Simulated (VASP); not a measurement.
# AlNi under strain, part 2 of 5

How does the pressure of AlNi answer to a change of volume? The bands are shown for each cell. All runs use PBEsol. Left out of this account: 1 further run (self-consistent run: a reference on another mesh). The start is a cell from a database of measured crystal structures.

VASP 6.6.1; PBEsol, spin-polarised from a ferromagnetic start (one magnetic atom a cell); plane waves and PAW (Al, Ni).

So far, pressure (GPa): step 2 (bands, cell as listed) -3.55.

The database entry behind the starting cell differs from later determinations by our own check (about 0.2 % short), so it need not match the best structure at ambient conditions.

## Step 3: Bands, volume times 1.04

The cell is expanded evenly, with fractional positions held.

The input, INCAR:

```
SYSTEM = AlNi
PREC = Accurate
ENCUT = 400
EDIFF = 1E-06
NELM = 100
ISMEAR = -1
SIGMA = 0.05
LREAL = .FALSE.
ALGO = Normal
GGA = PS
NBANDS = 20
ISPIN = 2
MAGMOM = 0 1
LASPH = .TRUE.
LMAXMIX = 4
LORBIT = 11
LWAVE = .FALSE.
LCHARG = .FALSE.
KPAR = 2
```

The input, POSCAR:

```
AlNi
1.0
    2.9189122424      0.0000000000      0.0000000000
    0.0000000000      2.9189122424      0.0000000000
    0.0000000000      0.0000000000      2.9189122424
Al Ni
1 1
Direct
    0.0000000000      0.0000000000      0.0000000000
    0.5000000000      0.5000000000      0.5000000000
```

The input, KPOINTS:

```
Automatic mesh
0
Gamma
13 13 13
0 0 0
```

The input, KPOINTS_OPT:

```
Line mode
16
Line-mode
Reciprocal
  0.00000000   0.00000000   0.00000000 GAMMA
  0.00000000   0.50000000   0.00000000 X

  0.00000000   0.50000000   0.00000000 X
  0.50000000   0.50000000   0.00000000 M

  0.50000000   0.50000000   0.00000000 M
  0.00000000   0.00000000   0.00000000 GAMMA

  0.00000000   0.00000000   0.00000000 GAMMA
  0.50000000   0.50000000   0.50000000 R

  0.50000000   0.50000000   0.50000000 R
  0.00000000   0.50000000   0.00000000 X

  0.50000000   0.50000000   0.00000000 M
  0.50000000   0.50000000   0.50000000 R
```

Potentials, in the order of the species: Al and Ni (PBE family, release 64).

Launch:

```
$ mpirun -np 2 vasp_std
```

The log of the run:

```text
[banner, memory and clock lines left out]
running    2 mpi-ranks, on    1 nodes
 distrk:  each k-point on    1 cores,    2 groups
 distr:  one band on    1 cores,    1 groups

 POSCAR found type information on POSCAR AlNi
 POSCAR found :  2 types and       2 ions
 [... a notice as in an earlier step ...]

 LDA part: xc-table for (Slater+PW92), standard interpolation
 POSCAR, INCAR and KPOINTS ok, starting setup
 FFT: planning ... GRIDC
 FFT: planning ... GRID_SOFT
 FFT: planning ... GRID
 WAVECAR not read
 entering main loop
       N       E                     dE             d eps       ncg     rms          rms(c)
DAV:   1     0.409180291226E+02    0.40918E+02   -0.42399E+03  7000   0.579E+02
DAV:   2    -0.104531913931E+02   -0.51371E+02   -0.44693E+02  7168   0.135E+02
DAV:   3    -0.130548138278E+02   -0.26016E+01   -0.25399E+01  7968   0.314E+01
DAV:   4    -0.130851744962E+02   -0.30361E-01   -0.30336E-01  7868   0.306E+00
DAV:   5    -0.130858251132E+02   -0.65062E-03   -0.65058E-03  7924   0.481E-01    0.129E+01
DAV:   6    -0.157257203096E+02   -0.26399E+01   -0.47343E+01  7992   0.724E+01    0.181E+01
DAV:   7    -0.115939210717E+02    0.41318E+01   -0.13590E+01  7716   0.419E+01    0.193E+00
DAV:   8    -0.115666503993E+02    0.27271E-01   -0.36280E-01  9252   0.529E+00    0.105E+00
DAV:   9    -0.115523219033E+02    0.14328E-01   -0.38337E-02  8368   0.161E+00    0.599E-01
DAV:  10    -0.115528194027E+02   -0.49750E-03   -0.12400E-03  9476   0.285E-01    0.190E-01
DAV:  11    -0.115527286824E+02    0.90720E-04   -0.14043E-03  9088   0.269E-01    0.950E-02
DAV:  12    -0.115527926361E+02   -0.63954E-04   -0.19842E-04  9024   0.105E-01    0.393E-02
DAV:  13    -0.115527881268E+02    0.45093E-05   -0.10103E-05  9212   0.325E-02    0.142E-02
DAV:  14    -0.115527878808E+02    0.24597E-06   -0.16546E-06  4828   0.136E-02
   1 F= -.11552788E+02 E0= -.11550118E+02  d E =-.533885E-02  mag=    -0.0001
 Start KPOINTS_OPT (optional k-point list driver)
k-point batch [1-84\96]
       N       E                     dE             ncg
DAV:   1     0.111939899281E+05   -0.17973E+05     6980
DAV:   2     0.687692311758E+04   -0.43171E+04     7116
DAV:   3     0.665707636898E+04   -0.21985E+03     8176
DAV:   4     0.665449069903E+04   -0.25857E+01     8204
DAV:   5     0.665443675815E+04   -0.53941E-01     8156
DAV:   6     0.665443480988E+04   -0.19483E-02     8668
DAV:   7     0.665443474266E+04   -0.67216E-04     8240
DAV:   8     0.665443474029E+04   -0.23741E-05     6600
DAV:   9     0.665443473998E+04   -0.30981E-06     5112
k-point batch [85-96\96]
       N       E                     dE             ncg
DAV:   1     0.292040175414E+05   -0.51556E+04      996
DAV:   2     0.286384846361E+05   -0.56553E+03     1060
DAV:   3     0.286107411191E+05   -0.27744E+02     1252
DAV:   4     0.286104272990E+05   -0.31382E+00     1184
DAV:   5     0.286104208827E+05   -0.64163E-02     1284
DAV:   6     0.286104206602E+05   -0.22250E-03     1244
DAV:   7     0.286104206516E+05   -0.85913E-05     1244
DAV:   8     0.286104206513E+05   -0.33953E-06      948
```

Wall time 52 s (2 MPI ranks of AMD EPYC 7R43, shared host); peak memory 0.3 GiB; 98 s of CPU time.

From OUTCAR (step 3):

```text
  LATTYP: Found a simple cubic cell.
 ALAT       =     2.9189122424

The static configuration has the point symmetry O_h .

 Found     84 irreducible k-points:

   ENCUT  =  400.0 eV  29.40 Ry    5.42 a.u.   4.76  4.76  4.76*2*pi/ulx,y,z

   NELECT =      13.0000    total number of electrons

 E-fermi :   9.3745

 spin component 1
 k-point     1 :       0.0000    0.0000    0.0000
  band No.  band energies     occupation
    ...
      2       6.3380      1.00000
      3       6.3380      1.00000
      4       7.9282      1.00000
      5       7.9282      1.00000
      6       7.9282      1.00000
      7      14.7238      0.00000
      8      14.7238      0.00000
      9      14.7238      0.00000
     10      17.4122      0.00000
     11      17.4122      0.00000
    ...

 k-point     2 :       0.0769    0.0000    0.0000
  band No.  band energies     occupation
    ...
      2       6.3291      1.00000
      3       6.3621      1.00000
      4       7.8833      1.00000
      5       7.8833      1.00000
      6       7.9329      1.00000
      7      13.6656      0.00000
      8      14.8636      0.00000
      9      14.8636      0.00000
     10      17.4219      0.00000
     11      18.3470      0.00000
    ...

 k-point     3 :       0.1538    0.0000    0.0000
  band No.  band energies     occupation
    ...
      2       6.2694      1.00000
      3       6.4297      1.00000
      4       7.7641      1.00000
      5       7.7641      1.00000
      6       7.9461      1.00000
      7      11.9809      0.00000
      8      15.2687      0.00000
      9      15.2687      0.00000
     10      17.4507      0.00000
     11      19.5903      0.00000
    ...

 k-point     4 :       0.2308    0.0000    0.0000
  band No.  band energies     occupation
    ...
      2       6.0447      1.00000
      3       6.5272      1.00000
      4       7.6073      1.00000
      5       7.6073      1.00000
      6       7.9647      1.00000
      7      10.4786      0.00000
      8      15.9048      0.00000
      9      15.9048      0.00000
     10      17.4960      0.00000
     11      20.5021      0.00000
    ...

  Total       -1.4337672     -1.4337672     -1.4337672      0.0000000      0.0000000     -0.0000000
  in kB      -92.3689724    -92.3689724    -92.3689724      0.0000000      0.0000000     -0.0000000
  external PRESSURE =     -92.3689724 kB  Pullay stress =       0.0000000 kB

  energy-cutoff  :      400.00
  volume of cell :       24.87
      direct lattice vectors                 reciprocal lattice vectors
     2.918912242  0.000000000  0.000000000     0.342593376  0.000000000  0.000000000
     0.000000000  2.918912242  0.000000000     0.000000000  0.342593376  0.000000000
     0.000000000  0.000000000  2.918912242     0.000000000  0.000000000  0.342593376

 POSITION                                       TOTAL-FORCE (eV/Angst)
 -----------------------------------------------------------------------------------
      0.00000      0.00000      0.00000         0.000000      0.000000      0.000000
      1.45946      1.45946      1.45946         0.000000      0.000000      0.000000
 -----------------------------------------------------------------------------------
    total drift:                               -0.000000      0.000000      0.000000

  FREE ENERGIE OF THE ION-ELECTRON SYSTEM (eV)
  ---------------------------------------------------
  free  energy   TOTEN  =       -11.5527878808 eV

  energy  without entropy=      -11.5474490318  energy(sigma->0) =      -11.55011846

 total charge
# of ion       s       p       d       tot
------------------------------------------
    1        0.379   0.396   0.000   0.775
    2        0.465   0.487   8.457   9.408
--------------------------------------------------
tot          0.844   0.883   8.457  10.184

 magnetization (x)
# of ion       s       p       d       tot
------------------------------------------
    1        0.000  -0.000   0.000   0.000
    2        0.000  -0.000   0.000   0.000
--------------------------------------------------
tot          0.000  -0.000   0.000   0.000

[... 4 parts as in an earlier step ...]

[... 10 further parts left out ...]
```

Numbers from this step:

* free energy (TOTEN): -11.55 eV
* energy at zero smearing: -11.55 eV
* Fermi energy: 9.374 eV
* pressure: -9.237 GPa

Both spin channels agree. Electronic bands along the path, in eV, zero at the Fermi level; # counts the bands kept:

| point | #3 | #4 | #5 | #6 | #7 | #8 | #9 | #10 |
| --- | --- | --- | --- | --- | --- | --- | --- | --- |
| Γ | -3.04 | -1.45 | -1.45 | -1.45 | 5.35 | 5.35 | 5.35 | 8.04 |
| 0.53 of the way | -2.80 | -1.84 | -1.84 | -1.40 | 0.55 | 6.90 | 6.90 | 8.15 |
| X | -2.59 | -2.12 | -2.12 | -1.36 | -0.61 | 8.27 | 9.82 | 9.82 |
| 0.47 of the way | -2.43 | -2.33 | -2.04 | -1.64 | -0.64 | 4.91 | 5.12 | 10.94 |
| M | -2.75 | -2.75 | -1.95 | -1.95 | -0.95 | 1.41 | 2.33 | 11.88 |
| 0.47 of the way | -2.96 | -2.17 | -1.81 | -1.72 | 0.78 | 2.40 | 8.25 | 8.33 |
| Γ | -3.04 | -1.45 | -1.45 | -1.45 | 5.35 | 5.35 | 5.35 | 8.04 |
| 0.53 of the way | -3.02 | -2.14 | -1.96 | -1.96 | 2.14 | 2.14 | 3.85 | 9.41 |
| R | -3.89 | -0.92 | -0.92 | 2.03 | 2.03 | 2.03 | 3.40 | 4.32 |
| 0.53 of the way | -2.94 | -2.15 | -1.94 | -1.30 | -0.55 | 5.31 | 5.63 | 6.08 |
| X | -2.59 | -2.12 | -2.12 | -1.36 | -0.61 | 8.27 | 9.82 | 9.82 |
| jump to M | -2.75 | -2.75 | -1.95 | -1.95 | -0.95 | 1.41 | 2.33 | 11.88 |
| 0.47 of the way | -3.49 | -2.33 | -0.94 | -0.45 | -0.45 | 1.55 | 2.52 | 7.83 |
| R | -3.89 | -0.92 | -0.92 | 2.03 | 2.03 | 2.03 | 3.40 | 4.32 |

Of the projections kept (Al, Ni), the largest for each band there; the rest of the weight can lie on other orbitals:

| point | #3 | #4 | #5 | #6 | #7 | #8 | #9 | #10 |
| --- | --- | --- | --- | --- | --- | --- | --- | --- |
| Γ | Ni 1.00 | Ni 1.00 | Ni 1.00 | Ni 1.00 | Al 0.51 | Al 0.51 | Al 0.51 | Ni 1.00 |
| X | Ni 1.00 | Ni 0.98 | Ni 0.98 | Ni 1.00 | Ni 0.98 | - | Ni 1.00 | Ni 1.00 |
| M | Ni 0.58 | Ni 0.58 | Ni 1.00 | Ni 1.00 | Ni 1.00 | Ni 1.00 | Ni 0.73 | Al 1.00 |
| Γ | Ni 1.00 | Ni 1.00 | Ni 1.00 | Ni 1.00 | Al 0.51 | Al 0.51 | Al 0.51 | Ni 1.00 |
| R | Ni 0.89 | Ni 1.00 | Ni 1.00 | Ni 1.00 | Ni 1.00 | Ni 1.00 | Al 1.00 | Ni 0.68 |
| X | Ni 1.00 | Ni 0.98 | Ni 0.98 | Ni 1.00 | Ni 0.98 | - | Ni 1.00 | Ni 1.00 |

The electronic bands as a text plot (rows in eV, shown from -8.0 to 4.3 only):

```
    4.1 |                       *   * ****         *
    3.6 | *          *        ***    *    *********             *
    3.0 |            *   *     *      *                        *
    2.5 |  *          ***   ***        **       **        *****
    2.0 |             *   **             *******               **
    1.5 |              ***   *                ***         ******
    1.0 |   *               *                   **
    0.5 |                                    *   *            *
    0.0 |    *             *                      *          *
   -0.6 |     ********   **                 *     ********  *
   -1.1 |             ***                   ******  *     *******
   -1.6 |*************     ************   **      *  ******   *
   -2.1 |    ******************       ****         *******   *
   -2.6 |   ***************                          *****  *
   -3.1 |****          *   ****************        **     **
   -3.6 |    *          ****               ********         *****
   -4.1 |             *                      ***** *          ***
   -4.7 |     *      *                      *     * *       **
   -5.2 |           * ****                 *       * *    **
   -5.7 |      *   * *                    *         ***
   -6.2 |         ***                                 ***
   -6.7 |       ***       *                            ***
   -7.2 |                  *             *
   -7.7 |      *
         Γ      X      M          Γ            R        X|M     R
```

 The pressure is -9.24 GPa.

Of the bands kept, 2 cross the Fermi level on this path.

(Part 2 of 5 ends here.)

[Lines on the potential files, build, host, timing and source positions are cut from VASP's logs without a mark.]

[Logs are printed without paths, hosts, clocks, repeated set-up lines and the standing remarks that a program may print on its own settings, such as how far it seeks lower states.]

[Hosts, paths, dates, database ids (printed as entryN), source tags and the programs' standing remarks are cut or masked in the printed files.]

[A measured line is paired with the nearest computed mode of its activity, which favours agreement.]

[In band tables of VASP the shares of atoms and orbitals are scaled to a sum of 1 inside the atoms' spheres.]
